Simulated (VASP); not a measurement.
# WS2 in VASP: single point with HSE06

Aim: the single point of WS2 with HSE06.

Program: VASP 6.6.1. These are calculated values, not measurements. Logs are shortened: lines on timing, memory, paths and dates and some standing lists are left out, and cuts for length are marked.

## 1. The cell of the first run

The cell holds a slab with vacuum, 3 atoms: a = 3.188 Å, b = 3.188 Å, c = 18.140 Å, α = 90.00°, β = 90.00°, γ = 60.00°.

## 2. Single point, HSE06

Contents of POSCAR:

```
WS2
1.0
    3.1883564018     -0.0000000029      0.0000000000
    1.5941782034      2.7611976389      0.0000000000
    0.0000000000      0.0000000000     18.1400000000
W S
1 2
Direct
    0.6666666667      0.6666666667      0.5000003343
    0.0000000000      0.0000000000      0.4134561633
    0.0000000000      0.0000000000      0.5865438367
```

Contents of INCAR.step1:

```
PREC = Accurate
ENCUT = 520
EDIFF = 1E-5
ISMEAR = 0
SIGMA = 0.01
LREAL = False
LASPH = True
NELM = 60
ALGO = Normal
ISIF = 2
LWAVE = True
LCHARG = False
NBANDS = 20
GGA = PE
LUSENCCL = False
```

Contents of INCAR.step2:

```
PREC = Accurate
ENCUT = 520
EDIFF = 1E-6
ISMEAR = 0
SIGMA = 0.01
LREAL = False
LASPH = True
NELM = 60
ALGO = Normal
ISIF = 2
LWAVE = False
LCHARG = False
GGA = PE
LHFCALC = True
HFSCREEN = 0.2079
PRECFOCK = Normal
NBANDS = 20
ISTART = 1
LUSENCCL = False
```

Contents of KPOINTS:

```
Automatic mesh
0
Gamma
  6 6 1
```

Potentials or basis: VASP PAW PBE potentials, release 64 (W_sv, S).

On the command line:

```
$ cat potpaw_PBE.64/W_sv/POTCAR potpaw_PBE.64/S/POTCAR > POTCAR
$ cp INCAR.step1 INCAR
$ mpirun -np 1 vasp_std > vasp.out
$ cp INCAR.step2 INCAR
$ mpirun -np 1 vasp_std > vasp.out
```

OUTCAR:

```text
PREC = Accurate
   ENCUT = 520
   EDIFF = 1E-6
   ISMEAR = 0
   LREAL = False
   LASPH = True
   NELM = 60
   ISIF = 2
   GGA = PE
   LHFCALC = True
   HFSCREEN = 0.2079
   PRECFOCK = Normal
   ISTART = 1

 ion  position               nearest neighbor table
   1  0.667  0.667  0.500-   3 2.42   3 2.42   3 2.42   2 2.42   2 2.42   2 2.42
   2  0.000  0.000  0.413-   1 2.42   1 2.42   1 2.42
   3  0.000  0.000  0.587-   1 2.42   1 2.42   1 2.42

  LATTYP: Found a hexagonal cell.
 ALAT       =     3.1883564019
 C/A-ratio  =     5.6894517782

  Lattice vectors:

 A1 = (  -1.5941782034,  -2.7611976389,   0.0000000000)
 A2 = (   3.1883564018,  -0.0000000029,   0.0000000000)
 A3 = (   0.0000000000,   0.0000000000,  18.1400000000)

Analysis of symmetry for initial positions (statically):
=====================================================================
 Subroutine PRICEL returns:
 Original cell was already a primitive cell.

 Routine SETGRP: Setting up the symmetry group for a
 hexagonal supercell.

 Subroutine GETGRP returns: Found 12 space group operations
 (whereof 12 operations were pure point group operations)
 out of a pool of 24 trial point group operations.

The static configuration has the point symmetry D_3h.

Analysis of symmetry for dynamics (positions and initial velocities):
=====================================================================
 Subroutine PRICEL returns:
 Original cell was already a primitive cell.

 Routine SETGRP: Setting up the symmetry group for a
 hexagonal supercell.

 Subroutine GETGRP returns: Found 12 space group operations
 (whereof 12 operations were pure point group operations)
 out of a pool of 24 trial point group operations.

The dynamic configuration has the point symmetry D_3h.

 Subroutine INISYM returns: Found 12 space group operations
 (whereof 12 operations are pure point group operations),
 and found     1 'primitive' translations

----------------------------------------------------------------------------------------

                                     Primitive cell

  volume of cell :     159.6988

  direct lattice vectors                    reciprocal lattice vectors
[... 73 lines left out ...]
   EDIFFG = 0.1E-04   stopping-criterion for IOM
   NSW    =      0    number of steps for IOM
   IBRION =     -1    ionic relax: 0-MD 1-quasi-New 2-CG
   NFREE  =      0    steps in history (QN), initial steepest desc. (CG)
   ISIF   =      2    stress and relaxation
   ISYM   =      3    0-nonsym 1-usesym 2-fastsym
   POTIM  = 0.5000    time-step for ionic-motion
   TEBEG  =    0.0;   TEEND  =   0.0 temperature during run
   PSTRESS=    0.0 pullay stress
   NELECT =      26.0000    total number of electrons
   NUPDOWN=      -1.0000    fix difference up-down
   EMIN   =  10.00;   EMAX   =-10.00  energy-range for DOS
   EFERMI =   0.00;   METHOD = LEGACY
   ISMEAR =     0;   SIGMA  =   0.01  broadening in eV -4-tet -1-fermi 0-gaus
   EFERMI_NEDOS =   21; number of points for ismear=-14 and -15
   IALGO  =     38    algorithm
   IMIX   =      1    mixing-type and parameters
     AMIX     =   0.40;   BMIX     =  1.00
     AMIX_MAG =   1.60;   BMIX_MAG =  1.00
  volume/ion in A,a.u.               =      53.23       359.23
  Fermi-wavevector in a.u.,A,eV,Ry     =   0.893920  1.689264 10.872324  0.799093
  Thomas-Fermi vector in A             =   2.016059
   LORBIT       =      0    0 simple, 1 ext, 2 COOP (PROOUT), +10 PAW based schemes
   GGA     = PE    functional components
   LHFCALC =     T    Hartree Fock is set to
   PRECFOCK=normal    Normal, Fast or Accurate (Low or Medium for compatibility)
   ENCUT4O =  -1.0   cutoff for four orbital integrals eV
   NKREDX  =     1    reduce k-point grid by
   NKREDY  =     1    reduce k-point grid by
   NKREDZ  =     1    reduce k-point grid by
   AEXX    =    0.2500 exact exchange contribution
   HFSCREEN=    0.2079 screening length (either q_TF or 0.3 A-1)
   HFSCREENC=   0.2079 screening length for correlation (either q_TF or 0.3 A-1)
   ENCUTFOCK=  -1.0 apply spherical cutoff to Coloumb kernel
   IVDW    =     0    specifies the selected vdW correction
   LEPSILON=     F    determine dielectric tensor
   LRPA    =     F    only Hartree local field effects (RPA)
 non-spin polarized calculation
 Gauss-broadening in eV      SIGMA  =   0.01
  energy-cutoff  :      520.00
  volume of cell :      159.70
 maximum number of plane-waves:      4326
  NGX = 18; NGY = 18; NGZ =108

 number of electron      26.0000003 magnetization

 Free energy of the ion-electron system (eV)
  ---------------------------------------------------
  ext. energy  EPLUGINS =         0.00000000
  ---------------------------------------------------
  free energy    TOTEN  =       -28.09786202 eV

  energy without entropy =      -28.09786202  energy(sigma->0) =      -28.09786202

 E-fermi :  -1.7934     XC(G=0):  -3.4945

 val. band max:       -1.9010623789   @ k =  -0.3333   0.3333   0.0000
 cond. band min:       0.3844022818   @ k =  -0.3333   0.3333   0.0000
 fundamental gap:      2.2854646607
 Fermi energy:        -1.7934370611

 k-point     1 :       0.0000    0.0000    0.0000
  band No.  band energies     occupation
      1     -79.9726      2.00000
      2     -42.7427      2.00000
      3     -42.5555      2.00000
      4     -42.5555      2.00000
      5     -18.2775      2.00000
      6     -16.5071      2.00000
[... 150 lines left out ...]
     19       6.0051      0.00000
     20       8.2740      0.00000

------------------------ aborting loop because EDIFF is reached ----------------------------------------

  FORCE on cell =-STRESS in cart. coord.  units (eV):
  Direction    XX          YY          ZZ          XY          YZ          ZX
  --------------------------------------------------------------------------------------
  -------------------------------------------------------------------------------------
  Total       -1.6611897     -1.6611897     -1.6859215      0.0000000     -0.0000000     -0.0000000
  in kB      -16.6658775    -16.6658775    -16.9139985      0.0000000     -0.0000000     -0.0000000
  external PRESSURE =     -16.7485845 kB  Pullay stress =       0.0000000 kB

 VOLUME and BASIS-vectors are now :
 -----------------------------------------------------------------------------
  energy-cutoff  :      520.00
  volume of cell :      159.70
      direct lattice vectors                 reciprocal lattice vectors
     3.188356402 -0.000000003  0.000000000     0.313641222 -0.181080845  0.000000000
     1.594178203  2.761197639  0.000000000     0.000000000  0.362161689 -0.000000000
     0.000000000  0.000000000 18.140000000    -0.000000000  0.000000000  0.055126792

 POSITION                                       TOTAL-FORCE (eV/Angst)
 -----------------------------------------------------------------------------------
      3.18836      1.84080      9.07001        -0.000000     -0.000000      0.000000
      0.00000      0.00000      7.50009         0.000000      0.000000      0.525536
      0.00000      0.00000     10.63991        -0.000000     -0.000000     -0.525536
 -----------------------------------------------------------------------------------
    total drift:                               -0.000005     -0.000003     -0.003256

  FREE ENERGIE OF THE ION-ELECTRON SYSTEM (eV)
  ---------------------------------------------------
  free  energy   TOTEN  =       -28.0978620162 eV

  energy  without entropy=      -28.0978620162  energy(sigma->0) =      -28.09786202
```

Run time: 2.4 min. Hardware: 1 × NVIDIA H100 80GB with 1 thread of AMD EPYC 7R13 (Zen 3), shared host; peak memory 1.3 GiB.

What came out:

| Quantity | Value |
| --- | --- |
| Free energy | -28.0979 eV |
| Largest force | 0.526 eV/Å |
| Band gap on the k mesh | 2.29 eV |

Forces in eV/Å, atoms in the order of the input:
```
W    0.000  0.000  0.000
S    0.000  0.000  0.526
S    0.000  0.000 -0.526
```

Caveat: the PAW data sets were made with another functional, which shifts forces and pressure a little; spin-orbit coupling is left out, which moves the levels of the heavy elements.
